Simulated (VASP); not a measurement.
# ScCd (Pm-3m) in VASP: further runs, part 2 of 2

VASP 6.6.1.

**4. Vibrations by perturbation theory, PBEsol**

This run uses another cell than the first one, of 21.17 Å³/atom.

INCAR reads:

```
ALGO     = Normal         # electronic algorithm
EDIFF    = 1E-8           # SCF threshold, eV
ENCUT    = 520            # plane-wave cutoff, eV
GGA      = PS             # functional
IBRION   = 8              # ionic algorithm
ISIF     = 2              # what is computed and relaxed
ISMEAR   = -1             # smearing method
LASPH    = T              # aspherical terms in the spheres
LCHARG   = T              # write CHGCAR
LREAL    = F              # projectors in reciprocal space
LWAVE    = F              # write WAVECAR
NELM     = 60             # most SCF steps
NSW      = 1              # ionic steps
PREC     = Accurate       # precision mode
SIGMA    = 0.08           # smearing width, eV
```

KPOINTS reads:

```
k-points
0
Gamma
  10 10 10
```

POSCAR reads:

```
ScCd
1.0
    3.4853134249      0.0000000000      0.0000000000
    0.0000000000      3.4853134249      0.0000000000
    0.0000000000      0.0000000000      3.4853134249
Sc Cd
1 1
Direct
    0.5000000000      0.5000000000      0.5000000000
    0.0000000000      0.0000000000      0.0000000000
```

Potentials or basis: VASP PAW PBE potentials, release 64 (Sc_sv, Cd).

Launch:

```console
$ cat potpaw_PBE.64/Sc_sv/POTCAR potpaw_PBE.64/Cd/POTCAR > POTCAR
$ mpirun -np 1 vasp_std > vasp.out
```

OUTCAR:

```text
EDIFF = 1E-8
   ENCUT = 520
   GGA = PS
   IBRION = 8
   ISIF = 2
   ISMEAR = -1
   LASPH = T
   LREAL = F
   NELM = 60
   NSW = 1
   PREC = Accurate

 ion  position               nearest neighbor table
   1  0.500  0.500  0.500-   2 3.02   2 3.02   2 3.02   2 3.02   2 3.02   2 3.02   2 3.02   2 3.02

   2  0.000  0.000  0.000-   1 3.02   1 3.02   1 3.02   1 3.02   1 3.02   1 3.02   1 3.02   1 3.02

  LATTYP: Found a simple cubic cell.
 ALAT       =     3.4853134249

  Lattice vectors:

[... 688 lines left out ...]
  1X    -3.719184    0.000000    0.000000    3.719184    0.000000    0.000000
  1Y     0.000000   -3.719184    0.000000    0.000000    3.719184    0.000000
  1Z     0.000000    0.000000   -3.719184    0.000000    0.000000    3.719184
  2X     3.752318   -0.000000   -0.000000   -3.752318    0.000000    0.000000
  2Y    -0.000000    3.752318    0.000000    0.000000   -3.752318   -0.000000
  2Z     0.000000    0.000000    3.752318   -0.000000   -0.000000   -3.752318

 Eigenvectors and eigenvalues of the dynamical matrix
 ----------------------------------------------------

   1 f  =    5.327040 THz    33.470780 2PiTHz  177.690933 cm-1    22.030858 meV
             X         Y         Z           dx          dy          dz
      1.742657  1.742657  1.742657    -0.844102    0.000000    0.000000
      0.000000  0.000000  0.000000     0.536182   -0.000000    0.000000
[... 21 lines left out ...]
   6 f/i=    0.010692 THz     0.067182 2PiTHz    0.356656 cm-1     0.044220 meV
             X         Y         Z           dx          dy          dz
      1.742657  1.742657  1.742657    -0.000000    0.154589   -0.513414
      0.000000  0.000000  0.000000    -0.000000    0.243367   -0.808258

--------------------------------------------------------------------------------------------------------

 ELASTIC MODULI CONTR FROM IONIC RELAXATION (kBar)
 Direction    XX          YY          ZZ          XY          YZ          ZX
 --------------------------------------------------------------------------------
 XX           0.0000      0.0000      0.0000      0.0000      0.0000      0.0000
 YY           0.0000      0.0000      0.0000      0.0000      0.0000      0.0000
 ZZ           0.0000      0.0000      0.0000      0.0000      0.0000      0.0000
 XY           0.0000      0.0000      0.0000      0.0000      0.0000      0.0000
 YZ           0.0000      0.0000      0.0000      0.0000      0.0000      0.0000
 ZX           0.0000      0.0000      0.0000      0.0000      0.0000      0.0000
 --------------------------------------------------------------------------------
```

stdout:

```text
POSCAR found type information on POSCAR ScCd
 POSCAR found :  2 types and       2 ions
 scaLAPACK will be used
 -----------------------------------------------------------------------------
|                                                                             |
|                                                                             |
|     You enforced a specific xc type in the INCAR file but a different       |
|     I HOPE YOU KNOW WHAT YOU ARE DOING!                                     |
|                                                                             |
 -----------------------------------------------------------------------------

 LDA part: xc-table for (Slater+PW92), standard interpolation
 POSCAR, INCAR and KPOINTS ok, starting setup
 FFT: planning ... GRIDC
 FFT: planning ... GRID_SOFT
 FFT: planning ... GRID
 WAVECAR not read
 entering main loop
 Linear response reoptimize wavefunctions to high precision
 Linear response DOF=           2
 Linear response progress:
 first order change of Fermi-energy   0.75362E-03
 force on displaced ion       1 direction 1 :  -3.719   0.000  -0.000
 Linear response progress:
 first order change of Fermi-energy  -0.40610E-03
 force on displaced ion       2 direction 1 :  -3.752   0.000  -0.000
 Linear response finished
```

It took 6.9 min on 1 thread of Intel Xeon 8259CL, shared host; peak memory 0.33 GiB.

Results:

```yaml
Highest_phonon_frequency_at_Γ: 178 cm⁻¹
```

Phonon frequencies in cm⁻¹ (negative: imaginary):
```
              q point        frequencies
(0.000, 0.000, 0.000)  0 0 0 178 178 178
```

Caveat: the PAW data sets were made with another functional, which shifts forces and pressure a little.

**5. Vibrations by perturbation theory, PBEsol (21.49 Å³/atom)**

This run uses another cell than the first one, of 21.49 Å³/atom.

INCAR reads:

```
SYSTEM = ScCd
  PREC = Accurate
  ENCUT = 520
  EDIFF = 1E-8
  ISMEAR = -1
  SIGMA = 0.08
  LREAL = .FALSE.
  LASPH = .TRUE.
  NELM = 100
  ALGO = Normal
  ISIF = 2
  LWAVE = .FALSE.
  LCHARG = .TRUE.
  GGA = PS
  IBRION = 8
  NSW = 1
```

KPOINTS reads:

```
regular mesh
0
G
  10 10 10
  0 0 0
```

POSCAR reads:

```
ScCd
1.0
    3.5026535781      0.0000000000      0.0000000000
    0.0000000000      3.5026535781      0.0000000000
    0.0000000000      0.0000000000      3.5026535781
Sc Cd
1 1
Direct
    0.5000000000      0.5000000000      0.5000000000
    0.0000000000      0.0000000000      0.0000000000
```

Potentials or basis: VASP PAW PBE potentials, release 64 (Sc_sv, Cd).

Launch:

```console
$ cat potpaw_PBE.64/Sc_sv/POTCAR potpaw_PBE.64/Cd/POTCAR > POTCAR
$ mpirun -np 1 vasp_std > vasp.out
```

OUTCAR:

```text
SYSTEM = ScCd
   PREC = Accurate
   ENCUT = 520
   EDIFF = 1E-8
   ISMEAR = -1
   LREAL = .FALSE.
   LASPH = .TRUE.
   NELM = 100
   ISIF = 2
   GGA = PS
   IBRION = 8
   NSW = 1

 ion  position               nearest neighbor table
   1  0.500  0.500  0.500-   2 3.03   2 3.03   2 3.03   2 3.03   2 3.03   2 3.03   2 3.03   2 3.03

   2  0.000  0.000  0.000-   1 3.03   1 3.03   1 3.03   1 3.03   1 3.03   1 3.03   1 3.03   1 3.03

  LATTYP: Found a simple cubic cell.
 ALAT       =     3.5026535781

  Lattice vectors:

 A1 = (   3.5026535781,   0.0000000000,   0.0000000000)
 A2 = (   0.0000000000,   3.5026535781,   0.0000000000)
 A3 = (   0.0000000000,   0.0000000000,   3.5026535781)

Analysis of symmetry for initial positions (statically):
=====================================================================
 Subroutine PRICEL returns:
 Original cell was already a primitive cell.

 Routine SETGRP: Setting up the symmetry group for a
 simple cubic supercell.

 Subroutine GETGRP returns: Found 48 space group operations
 (whereof 48 operations were pure point group operations)
 out of a pool of 48 trial point group operations.

The static configuration has the point symmetry O_h .

Analysis of symmetry for dynamics (positions and initial velocities):
=====================================================================
 Subroutine PRICEL returns:
 Original cell was already a primitive cell.

 Routine SETGRP: Setting up the symmetry group for a
 simple cubic supercell.

 Subroutine GETGRP returns: Found 48 space group operations
 (whereof 48 operations were pure point group operations)
 out of a pool of 48 trial point group operations.

The dynamic configuration has the point symmetry O_h .

 Subroutine INISYM returns: Found 48 space group operations
 (whereof 48 operations are pure point group operations),
 and found     1 'primitive' translations

----------------------------------------------------------------------------------------

                                     Primitive cell

  volume of cell :      42.9726

  direct lattice vectors                    reciprocal lattice vectors
     3.502653578  0.000000000  0.000000000     0.285497831  0.000000000  0.000000000
     0.000000000  3.502653578  0.000000000     0.000000000  0.285497831  0.000000000
     0.000000000  0.000000000  3.502653578     0.000000000  0.000000000  0.285497831

  length of vectors
     3.502653578  3.502653578  3.502653578     0.285497831  0.285497831  0.285497831

  position of ions in fractional coordinates (direct lattice)
     0.500000000  0.500000000  0.500000000
     0.000000000  0.000000000  0.000000000

  ion indices of the primitive-cell ions
   primitive index   ion index
                 1           1
                 2           2

[... 140 lines left out ...]
     11       3.8063      0.19400
     12       3.8063      0.19400
     13       6.1289      0.00000
     14       6.1289      0.00000
[... 401 lines left out ...]
      2     -24.8329      2.00000
      3     -24.7638      2.00000
      4     -24.7633      2.00000
      5      -5.0984      2.00000
      6      -4.9326      2.00000
      7      -4.8885      2.00000
      8      -4.8641      2.00000
      9      -4.7709      2.00000
     10      -2.2549      2.00000
     11       2.5582      2.00000
     12       3.8570      0.10782
     13       4.8572      0.00000
     14       4.8963      0.00000
     15       5.8963      0.00000

 [... further k-points ...]

------------------------ aborting loop because EDIFF is reached ----------------------------------------

  FORCE on cell =-STRESS in cart. coord.  units (eV):
  Direction    XX          YY          ZZ          XY          YZ          ZX
  --------------------------------------------------------------------------------------
  -------------------------------------------------------------------------------------
  Total       -0.2535223     -0.2535223     -0.2535223     -0.0000000      0.0000000      0.0000000
  in kB       -9.4522485     -9.4522485     -9.4522485     -0.0000000      0.0000000      0.0000000
  external PRESSURE =      -9.4522485 kB  Pullay stress =       0.0000000 kB

 VOLUME and BASIS-vectors are now :
 -----------------------------------------------------------------------------
  energy-cutoff  :      520.00
  volume of cell :       42.97
      direct lattice vectors                 reciprocal lattice vectors
     3.502653578  0.000000000  0.000000000     0.285497831  0.000000000  0.000000000
     0.000000000  3.502653578  0.000000000     0.000000000  0.285497831  0.000000000
     0.000000000  0.000000000  3.502653578     0.000000000  0.000000000  0.285497831

 POSITION                                       TOTAL-FORCE (eV/Angst)
 -----------------------------------------------------------------------------------
      1.75133      1.75133      1.75133         0.000000      0.000000      0.000000
      0.00000      0.00000      0.00000         0.000000      0.000000      0.000000
 -----------------------------------------------------------------------------------
    total drift:                               -0.000000      0.000000      0.000000

  FREE ENERGIE OF THE ION-ELECTRON SYSTEM (eV)
  ---------------------------------------------------
  free  energy   TOTEN  =        -8.4905550166 eV

  energy  without entropy=       -8.4464470476  energy(sigma->0) =       -8.46850103

[... ionic steps 2 to 3 ...]

--------------------------------------- Ionic step        4  -------------------------------------------

------------------------ aborting loop because EDIFF is reached ----------------------------------------

[... ionic steps 5 to 6 ...]

--------------------------------------- Ionic step        7  -------------------------------------------

 Free energy of the ion-electron system (eV)
  ---------------------------------------------------
  ---------------------------------------------------
  free energy    TOTEN  =        -0.42522961 eV

  energy without entropy =       -0.42522960

------------------------ aborting loop because EDIFF is reached ----------------------------------------

 INTERNAL STRAIN TENSOR  FOR ION    2  DIRECTION 1   (eV/Angst):
 -----------------------------------------------------------------------------
     0.01634  0.00000  0.00000
     0.00000 -0.00300  0.00000
    -0.00000  0.00000 -0.00300

 INTERNAL STRAIN TENSOR FOR ION    2 for displacements in x,y,z  (eV/Angst):
          X           Y           Z          XY          YZ          ZX
  --------------------------------------------------------------------------------
  x     0.00000     0.00000     0.00000     0.00000     0.00000     0.00000
  y     0.00000     0.00000     0.00000     0.00000     0.00000     0.00000
  z     0.00000     0.00000     0.00000     0.00000     0.00000     0.00000

 SECOND DERIVATIVES (NOT SYMMETRIZED)
 ------------------------------------
               1X          1Y          1Z          2X          2Y          2Z
  1X    -3.518640    0.000000   -0.000000    3.518640   -0.000000    0.000000
  1Y     0.000000   -3.518640   -0.000000   -0.000000    3.518640    0.000000
  1Z     0.000000   -0.000000   -3.518640   -0.000000    0.000000    3.518640
  2X     3.548150    0.000000    0.000000   -3.548150   -0.000000   -0.000000
  2Y     0.000000    3.548150    0.000000   -0.000000   -3.548150   -0.000000
  2Z     0.000000    0.000000    3.548150   -0.000000   -0.000000   -3.548150

 Eigenvectors and eigenvalues of the dynamical matrix
 ----------------------------------------------------

   1 f  =    5.181042 THz    32.553450 2PiTHz  172.820973 cm-1    21.427060 meV
             X         Y         Z           dx          dy          dz
      1.751327  1.751327  1.751327     0.844165   -0.000000   -0.000000
      0.000000  0.000000  0.000000    -0.536083    0.000000   -0.000000
[... 21 lines left out ...]
   6 f/i=    0.009791 THz     0.061518 2PiTHz    0.326587 cm-1     0.040492 meV
             X         Y         Z           dx          dy          dz
      1.751327  1.751327  1.751327    -0.007430    0.118373    0.522798
      0.000000  0.000000  0.000000    -0.011700    0.186402    0.823245

--------------------------------------------------------------------------------------------------------

 ELASTIC MODULI CONTR FROM IONIC RELAXATION (kBar)
 Direction    XX          YY          ZZ          XY          YZ          ZX
 --------------------------------------------------------------------------------
 XX           0.0000      0.0000      0.0000      0.0000      0.0000      0.0000
 YY           0.0000      0.0000      0.0000      0.0000      0.0000      0.0000
 ZZ           0.0000      0.0000      0.0000      0.0000      0.0000      0.0000
 XY           0.0000      0.0000      0.0000      0.0000      0.0000      0.0000
 YZ           0.0000      0.0000      0.0000      0.0000      0.0000      0.0000
 ZX           0.0000      0.0000      0.0000      0.0000      0.0000      0.0000
 --------------------------------------------------------------------------------
```

OSZICAR:

```text
N       E                     dE             d eps       ncg     rms          rms(c)
DAV:   1     0.275930208500E+03    0.27593E+03   -0.12067E+04  1688   0.160E+03
DAV:   2     0.900996875257E+01   -0.26692E+03   -0.26388E+03  1877   0.491E+02
DAV:   3    -0.942320685461E+01   -0.18433E+02   -0.17877E+02  2463   0.143E+02
[... 47 lines left out ...]
RMM:   9    -0.425229334558E+00    0.30362E-07   -0.72715E-09  6739   0.515E-04    0.369E-05
RMM:  10    -0.425229605729E+00   -0.27117E-06   -0.66262E-10  6257   0.184E-04    0.222E-05
RMM:  11    -0.425229571969E+00    0.33760E-07   -0.46427E-11  6329   0.620E-05    0.565E-06
RMM:  12    -0.425229608192E+00   -0.36223E-07    0.22923E-11  6661   0.214E-05    0.303E-06
RMM:  13    -0.425229610041E+00   -0.18494E-08   -0.22115E-12  6235   0.830E-06    0.480E-07
 Linear response finished
```

Wall time 6.8 min (1 thread of Intel Xeon 8259CL, shared host); peak memory 0.33 GiB.

What came out:

```
Highest phonon frequency at Γ : 173 cm⁻¹
```

Phonon frequencies in cm⁻¹ (negative: imaginary):
| q point | frequencies |
| --- | --- |
| (0.000, 0.000, 0.000) | 0 0 0 173 173 173 |

Caveat: the PAW data sets were made with another functional, which shifts forces and pressure a little.
